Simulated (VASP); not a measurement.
# MnV (Pm-3m) in VASP: a series of runs

Runs on MnV. Level: r2SCAN. Tasks: electric field gradients.

Program: VASP 6.6.1. These are calculated values, not measurements. Logs are shortened: lines on timing, memory, paths and dates and some standing lists are left out, and cuts for length are marked.

**1. The undisturbed crystal**

The structure is cubic, space group Pm-3m (No. 221). Conventional cell: a = 2.856 Å, b = 2.856 Å, c = 2.856 Å, α = 90.00°, β = 90.00°, γ = 90.00°. Mn (site symmetry m-3m) is surrounded by 8 V at 2.47 Å. V (site symmetry m-3m) has 8 Mn at 2.47 Å as nearest neighbours.

The cell comes from a database or a generator and needn't be the stable form of this composition.

**2. Electric field gradients, r2SCAN (volume scaled by 1.06, crystal datasets)**

POSCAR

```
MnV
1.0
    2.9117783742      0.0000000000      0.0000000000
    0.0000000000      2.9117783742      0.0000000000
    0.0000000000      0.0000000000      2.9117783742
Mn V
1 1
Direct
    0.0000000000      0.0000000000      0.0000000000
    0.5000000000      0.5000000000      0.5000000000
```

INCAR.step1

```
SYSTEM = MnV
ALGO = Normal
EDIFF = 1E-4
ENCUT = 520
GGA = PE
ISMEAR = -1
LASPH = .True.
LCHARG = .False.
LREAL = .False.
LWAVE = .True.
NBANDS = 20
NELM = 100
PREC = Accurate
SIGMA = 0.08
```

INCAR.step2

```
SYSTEM = MnV
ALGO = Normal
EDIFF = 1E-8
ENCUT = 520
ISIF = 2
ISMEAR = -1
ISTART = 1
LASPH = .True.
LCHARG = .False.
LEFG = .True.
LMIXTAU = .True.
LREAL = .False.
LWAVE = .False.
METAGGA = R2SCAN
NBANDS = 20
NELM = 100
PREC = Accurate
SIGMA = 0.08
```

KPOINTS

```
k-points
0
Gamma
  14 14 14
  0 0 0
```

Potentials or basis: VASP PAW PBE potentials, release 64 (Mn_pv, V_sv).

Command:

```bash
cat potpaw_PBE.64/Mn_pv/POTCAR potpaw_PBE.64/V_sv/POTCAR > POTCAR
cp INCAR.step1 INCAR
mpirun -np 1 vasp_std > vasp.out
cp INCAR.step2 INCAR
mpirun -np 1 vasp_std > vasp.out
```

OUTCAR:

```text
SYSTEM = MnV
   EDIFF = 1E-8
   ENCUT = 520
   ISIF = 2
   ISMEAR = -1
   ISTART = 1
   LASPH = .True.
   LREAL = .False.
   METAGGA = R2SCAN
   NELM = 100
   PREC = Accurate

 ion  position               nearest neighbor table
   1  0.000  0.000  0.000-   2 2.52   2 2.52   2 2.52   2 2.52   2 2.52   2 2.52   2 2.52   2 2.52

   2  0.500  0.500  0.500-   1 2.52   1 2.52   1 2.52   1 2.52   1 2.52   1 2.52   1 2.52   1 2.52

  LATTYP: Found a simple cubic cell.
 ALAT       =     2.9117783742

  Lattice vectors:

 A1 = (   2.9117783742,   0.0000000000,   0.0000000000)
 A2 = (   0.0000000000,   2.9117783742,   0.0000000000)
 A3 = (   0.0000000000,   0.0000000000,   2.9117783742)

Analysis of symmetry for initial positions (statically):
=====================================================================
 Subroutine PRICEL returns:
 Original cell was already a primitive cell.

 Routine SETGRP: Setting up the symmetry group for a
 simple cubic supercell.

 Subroutine GETGRP returns: Found 48 space group operations
 (whereof 48 operations were pure point group operations)
 out of a pool of 48 trial point group operations.

The static configuration has the point symmetry O_h .

Analysis of symmetry for dynamics (positions and initial velocities):
=====================================================================
 Subroutine PRICEL returns:
 Original cell was already a primitive cell.

 Routine SETGRP: Setting up the symmetry group for a
 simple cubic supercell.

 Subroutine GETGRP returns: Found 48 space group operations
 (whereof 48 operations were pure point group operations)
 out of a pool of 48 trial point group operations.

The dynamic configuration has the point symmetry O_h .

 Subroutine INISYM returns: Found 48 space group operations
 (whereof 48 operations are pure point group operations),
 and found     1 'primitive' translations

----------------------------------------------------------------------------------------

                                     Primitive cell

  volume of cell :      24.6874

  direct lattice vectors                    reciprocal lattice vectors
     2.911778374  0.000000000  0.000000000     0.343432731  0.000000000  0.000000000
     0.000000000  2.911778374  0.000000000     0.000000000  0.343432731  0.000000000
     0.000000000  0.000000000  2.911778374     0.000000000  0.000000000  0.343432731

  length of vectors
     2.911778374  2.911778374  2.911778374     0.343432731  0.343432731  0.343432731

  position of ions in fractional coordinates (direct lattice)
     0.000000000  0.000000000  0.000000000
     0.500000000  0.500000000  0.500000000

  ion indices of the primitive-cell ions
   primitive index   ion index
                 1           1
                 2           2

----------------------------------------------------------------------------------------

 KPOINTS: k-points

Automatic generation of k-mesh.
 Grid dimensions read from file:
 generate k-points for:   14   14   14

 Generating k-lattice:

  Cartesian coordinates                     Fractional coordinates (reciprocal lattice)
     0.024530909  0.000000000  0.000000000     0.071428571  0.000000000  0.000000000
     0.000000000  0.024530909  0.000000000     0.000000000  0.071428571  0.000000000
     0.000000000  0.000000000  0.024530909     0.000000000  0.000000000  0.071428571

  Length of vectors
     0.024530909  0.024530909  0.024530909

  Shift w.r.t. Gamma in fractional coordinates (k-lattice)
     0.000000000  0.000000000  0.000000000

 Subroutine IBZKPT returns following result:
 ===========================================

 Found    120 irreducible k-points:

 Following reciprocal coordinates:
            Coordinates               Weight
  0.000000  0.000000  0.000000      1.000000
  0.071429  0.000000  0.000000      6.000000
  0.142857  0.000000  0.000000      6.000000
  0.214286  0.000000  0.000000      6.000000
  0.285714  0.000000  0.000000      6.000000
  0.357143  0.000000  0.000000      6.000000
[... 16 lines left out ...]
  0.285714  0.214286  0.000000     24.000000
  0.357143  0.214286  0.000000     24.000000
 [... further k-points ...]
   k-points           NKPTS =    120   k-points in BZ     NKDIM =    120   number of bands    NBANDS=     20
   number of dos      NEDOS =    301   number of ions     NIONS =      2
   total plane-waves  NPLWV =  13824
   dimension x,y,z NGX =    24 NGY =   24 NGZ =   24
   dimension x,y,z NGXF=    48 NGYF=   48 NGZF=   48
   ions per type =               1   1
   NGX,Y,Z   is equivalent  to a cutoff of  13.70, 13.70, 13.70 a.u.
   NGXF,Y,Z  is equivalent  to a cutoff of  27.41, 27.41, 27.41 a.u.
 SYSTEM =  MnV
   PREC   = accura    normal or accurate (medium, high low for compatibility)
   ISTART =      1    job   : 0-new  1-cont  2-samecut
   ICHARG =      0    charge: 1-file 2-atom 10-const
   ISPIN  =      1    spin polarized calculation?
   LNONCOLLINEAR =      F non collinear calculations
   LSORBIT =      F    spin-orbit coupling
   LASPH  =      T    aspherical Exc in radial PAW
   ENCUT  =  520.0 eV  38.22 Ry    6.18 a.u.   5.41  5.41  5.41*2*pi/ulx,y,z
   NELM   =    100;   NELMIN=  2; NELMDL=  0     # of ELM steps
   EDIFF  = 0.1E-07   stopping-criterion for ELM
   LREAL  =      F    real-space projection
   EDIFFG = 0.1E-06   stopping-criterion for IOM
   NSW    =      0    number of steps for IOM
   IBRION =     -1    ionic relax: 0-MD 1-quasi-New 2-CG
   NFREE  =      0    steps in history (QN), initial steepest desc. (CG)
   ISIF   =      2    stress and relaxation
   ISYM   =      2    0-nonsym 1-usesym 2-fastsym
   POTIM  = 0.5000    time-step for ionic-motion
   TEBEG  =    0.0;   TEEND  =   0.0 temperature during run
   PSTRESS=    0.0 pullay stress
   NELECT =      26.0000    total number of electrons
   NUPDOWN=      -1.0000    fix difference up-down
   EMIN   =  10.00;   EMAX   =-10.00  energy-range for DOS
   EFERMI =   0.00;   METHOD = LEGACY
   ISMEAR =    -1;   SIGMA  =   0.08  broadening in eV -4-tet -1-fermi 0-gaus
   EFERMI_NEDOS =   21; number of points for ismear=-14 and -15
   IALGO  =     38    algorithm
   IMIX   =      4    mixing-type and parameters
     AMIX     =   0.40;   BMIX     =  1.00
     AMIX_MAG =   1.60;   BMIX_MAG =  1.00
  volume/ion in A,a.u.               =      12.34        83.30
  Fermi-wavevector in a.u.,A,eV,Ry     =   1.665614  3.147554 37.746224  2.774269
  Thomas-Fermi vector in A             =   2.751953
   LORBIT       =      0    0 simple, 1 ext, 2 COOP (PROOUT), +10 PAW based schemes
   METAGGA = R2SCAN    functional components
   LHFCALC =     F    Hartree Fock is set to
   AEXX    =    0.0000 exact exchange contribution
   IVDW    =     0    specifies the selected vdW correction
   LEPSILON=     F    determine dielectric tensor
   LRPA    =     F    only Hartree local field effects (RPA)
 non-spin polarized calculation
  energy-cutoff  :      520.00
  volume of cell :       24.69
 maximum number of plane-waves:       691
 NGX is ok and might be reduce to    24
   NGX = 11   NGY = 11   NGZ = 11

 number of electron      26.0000006 magnetization

 Free energy of the ion-electron system (eV)
  ---------------------------------------------------
  ext. energy  EPLUGINS =         0.00000000
  ---------------------------------------------------
  free energy    TOTEN  =       -29.16908030 eV

  energy without entropy =      -29.15627472  energy(sigma->0) =      -29.16267751

 E-fermi :   9.9688     XC(G=0): -14.5648

 val. band max:        9.9579319601   @ k =   0.3571   0.0714   0.0000
 cond. band min:      10.0074392159   @ k =   0.5000   0.0000   0.0000
 fundamental gap:      0.0495072558
 Fermi energy:         9.9687672900

 k-point     1 :       0.0000    0.0000    0.0000
  band No.  band energies     occupation
      1     -57.0320      2.00000
      2     -39.6398      2.00000
      3     -39.6398      2.00000
      4     -39.6398      2.00000
      5     -29.6061      2.00000
      6     -29.6061      2.00000
[... 12 lines left out ...]
     19      20.4254      0.00000
     20      20.4254      0.00000
[... 507 lines left out ...]
 k-point    24 :       0.3571    0.2143    0.0000
  band No.  band energies     occupation
      1     -57.0051      2.00000
      2     -39.7047      2.00000
      3     -39.6660      2.00000
      4     -39.6267      2.00000
      5     -29.7879      2.00000
      6     -29.6803      2.00000
[... 12 lines left out ...]
     19      14.9741      0.00000
     20      21.0640      0.00000

 [... further k-points ...]

------------------------ aborting loop because EDIFF is reached ----------------------------------------

  FORCE on cell =-STRESS in cart. coord.  units (eV):
  Direction    XX          YY          ZZ          XY          YZ          ZX
  --------------------------------------------------------------------------------------
  -------------------------------------------------------------------------------------
  Total       -2.0574257     -2.0574257     -2.0574257      0.0000000      0.0000000      0.0000000
  in kB     -133.5241432   -133.5241432   -133.5241432      0.0000000      0.0000000      0.0000000
  external PRESSURE =    -133.5241432 kB  Pullay stress =       0.0000000 kB

 VOLUME and BASIS-vectors are now :
 -----------------------------------------------------------------------------
  energy-cutoff  :      520.00
  volume of cell :       24.69
      direct lattice vectors                 reciprocal lattice vectors
     2.911778374  0.000000000  0.000000000     0.343432731  0.000000000  0.000000000
     0.000000000  2.911778374  0.000000000     0.000000000  0.343432731  0.000000000
     0.000000000  0.000000000  2.911778374     0.000000000  0.000000000  0.343432731

 POSITION                                       TOTAL-FORCE (eV/Angst)
 -----------------------------------------------------------------------------------
      0.00000      0.00000      0.00000         0.000000      0.000000      0.000000
      1.45589      1.45589      1.45589         0.000000      0.000000      0.000000
 -----------------------------------------------------------------------------------
    total drift:                                0.000000      0.000000     -0.000000

  FREE ENERGIE OF THE ION-ELECTRON SYSTEM (eV)
  ---------------------------------------------------
  free  energy   TOTEN  =       -29.1690802985 eV

  energy  without entropy=      -29.1562747240  energy(sigma->0) =      -29.16267751

 Electric field gradients (V/A^2)
---------------------------------------------------------------------
 ion       V_xx      V_yy      V_zz      V_xy      V_xz      V_yz
---------------------------------------------------------------------
   1      -0.000     0.000    -0.000     0.000    -0.000    -0.000
   2      -0.000     0.000    -0.000     0.000    -0.000    -0.000
---------------------------------------------------------------------

 Electric field gradients after diagonalization (V/A^2)
 (convention: |V_zz| > |V_xx| > |V_yy|)
----------------------------------------------------------------------
 ion       V_xx      V_yy      V_zz     asymmetry (V_yy - V_xx)/ V_zz
----------------------------------------------------------------------
   1      -0.000    -0.000     0.000       0.010
   2       0.000    -0.000    -0.000       0.307
----------------------------------------------------------------------

           NMR quadrupolar parameters

 Cq : quadrupolar parameter    Cq=e*Q*V_zz/h
 eta: asymmetry parameters     (V_yy - V_xx)/ V_zz
 Q  : nuclear electric quadrupole moment in mb (millibarn)
----------------------------------------------------------------------
 ion       Cq(MHz)       eta       Q (mb)
----------------------------------------------------------------------
   1       0.000       0.010       1.000
   2      -0.000       0.307       1.000
----------------------------------------------------------------------
```

It took 98 s on 1 thread of Intel Xeon 6975P-C (Granite Rapids), shared host; peak memory 0.19 GiB.

What came out:

```yaml
Free_energy: -29.1691 eV
Pressure: -13.4 GPa
Band_gap_on_the_k_mesh: none (metal or under the smearing width)
```

Electric field gradients, principal values (V/Å²):
```
atom    Vxx    Vyy    Vzz
1 Mn  0.000  0.000  0.000
 2 V  0.000  0.000  0.000
```

Caveat: the PAW data sets were made with another functional, which shifts forces and pressure a little.

**3. Electric field gradients, r2SCAN (volume scaled by 0.98, PAW files)**

POSCAR

```
MnV
1.0
    2.8366018797      0.0000000000      0.0000000000
    0.0000000000      2.8366018797      0.0000000000
    0.0000000000      0.0000000000      2.8366018797
Mn V
1 1
Direct
    0.0000000000      0.0000000000      0.0000000000
    0.5000000000      0.5000000000      0.5000000000
```

INCAR.step1

```
  PREC = Accurate
  ENCUT = 520
  ISMEAR = -1
  SIGMA = 0.08
  LREAL = False
  LASPH = True
  NELM = 100
  NBANDS = 20
  GGA = PE
  ALGO = Normal
  EDIFF = 1E-4
  LWAVE = True
  LCHARG = False
```

INCAR.step2

```
  PREC = Accurate
  ENCUT = 520
  EDIFF = 1E-8
  ISMEAR = -1
  SIGMA = 0.08
  LREAL = False
  LASPH = True
  NELM = 100
  ALGO = Normal
  ISIF = 2
  LWAVE = False
  LCHARG = False
  METAGGA = R2SCAN
  LMIXTAU = True
  LEFG = True
  NBANDS = 20
  ISTART = 1
```

KPOINTS

```
Automatic mesh
0
Gamma
  14 14 14
```

Potentials or basis: VASP PAW PBE potentials, release 64 (Mn_pv, V_sv).

Command:

```bash
cat potpaw_PBE.64/Mn_pv/POTCAR potpaw_PBE.64/V_sv/POTCAR > POTCAR
cp INCAR.step1 INCAR
mpirun -np 1 vasp_std > vasp.out
cp INCAR.step2 INCAR
mpirun -np 1 vasp_std > vasp.out
```

OUTCAR:

```text
PREC = Accurate
   ENCUT = 520
   EDIFF = 1E-8
   ISMEAR = -1
   LREAL = False
   LASPH = True
   NELM = 100
   ISIF = 2
   METAGGA = R2SCAN
   ISTART = 1

 ion  position               nearest neighbor table
   1  0.000  0.000  0.000-   2 2.46   2 2.46   2 2.46   2 2.46   2 2.46   2 2.46   2 2.46   2 2.46

   2  0.500  0.500  0.500-   1 2.46   1 2.46   1 2.46   1 2.46   1 2.46   1 2.46   1 2.46   1 2.46

  LATTYP: Found a simple cubic cell.
 ALAT       =     2.8366018797

  Lattice vectors:

 A1 = (   2.8366018797,   0.0000000000,   0.0000000000)
 A2 = (   0.0000000000,   2.8366018797,   0.0000000000)
[... 766 lines left out ...]
  free  energy   TOTEN  =       -29.2204730624 eV

  energy  without entropy=      -29.2082277334  energy(sigma->0) =      -29.21435040

 Electric field gradients (V/A^2)
---------------------------------------------------------------------
 ion       V_xx      V_yy      V_zz      V_xy      V_xz      V_yz
---------------------------------------------------------------------
   1       0.000     0.000    -0.000     0.000    -0.000     0.000
   2       0.000     0.000     0.000     0.000    -0.000     0.000
---------------------------------------------------------------------

 Electric field gradients after diagonalization (V/A^2)
 (convention: |V_zz| > |V_xx| > |V_yy|)
----------------------------------------------------------------------
 ion       V_xx      V_yy      V_zz     asymmetry (V_yy - V_xx)/ V_zz
----------------------------------------------------------------------
   1       0.000     0.000    -0.000       0.174
   2       0.000     0.000     0.000      -0.064
----------------------------------------------------------------------

           NMR quadrupolar parameters

 Cq : quadrupolar parameter    Cq=e*Q*V_zz/h
 eta: asymmetry parameters     (V_yy - V_xx)/ V_zz
 Q  : nuclear electric quadrupole moment in mb (millibarn)
----------------------------------------------------------------------
 ion       Cq(MHz)       eta       Q (mb)
----------------------------------------------------------------------
   1      -0.000       0.174       1.000
   2       0.000      -0.064       1.000
----------------------------------------------------------------------
```

OSZICAR.step1:

```text
N       E                     dE             d eps       ncg     rms          rms(c)
DAV:   1     0.281755550942E+03    0.28176E+03   -0.15856E+04  4928   0.167E+03
DAV:   2    -0.120120242503E+02   -0.29377E+03   -0.28637E+03  4876   0.483E+02
DAV:   3    -0.215035415647E+02   -0.94915E+01   -0.93936E+01  5068   0.103E+02
DAV:   4    -0.215972404869E+02   -0.93699E-01   -0.93688E-01  5208   0.104E+01
DAV:   5    -0.215989882932E+02   -0.17478E-02   -0.17478E-02  5408   0.139E+00    0.261E+01
DAV:   6    -0.190839340152E+02    0.25151E+01   -0.15935E+01  4988   0.435E+01    0.929E+00
DAV:   7    -0.229900783172E+02   -0.39061E+01   -0.41800E+01  5232   0.386E+01    0.282E+01
DAV:   8    -0.185835692306E+02    0.44065E+01   -0.25148E+01  5072   0.299E+01    0.228E+00
DAV:   9    -0.185556300601E+02    0.27939E-01   -0.14872E-01  5020   0.348E+00    0.975E-01
DAV:  10    -0.185524123084E+02    0.32178E-02   -0.17615E-02  5396   0.127E+00    0.476E-01
DAV:  11    -0.185511976361E+02    0.12147E-02   -0.56745E-03  4940   0.926E-01    0.406E-02
DAV:  12    -0.185511953660E+02    0.22702E-05   -0.10545E-04  3296   0.995E-02
   1 F= -.18551195E+02 E0= -.18543168E+02  d E =-.160549E-01
```

Wall time 94 s (1 thread of Intel Xeon 6975P-C (Granite Rapids), shared host); peak memory 0.18 GiB.

Results:

```yaml
Free_energy: -29.2205 eV
Pressure: 5.7 GPa
Band_gap_on_the_k_mesh: none (metal or under the smearing width)
```

Electric field gradients, principal values (V/Å²):
```
atom    Vxx    Vyy    Vzz
1 Mn  0.000  0.000  0.000
 2 V  0.000  0.000  0.000
```

Caveat: the PAW data sets were made with another functional, which shifts forces and pressure a little. Spin polarisation is off, so any magnetic state and its effect on volume and gap are missing.
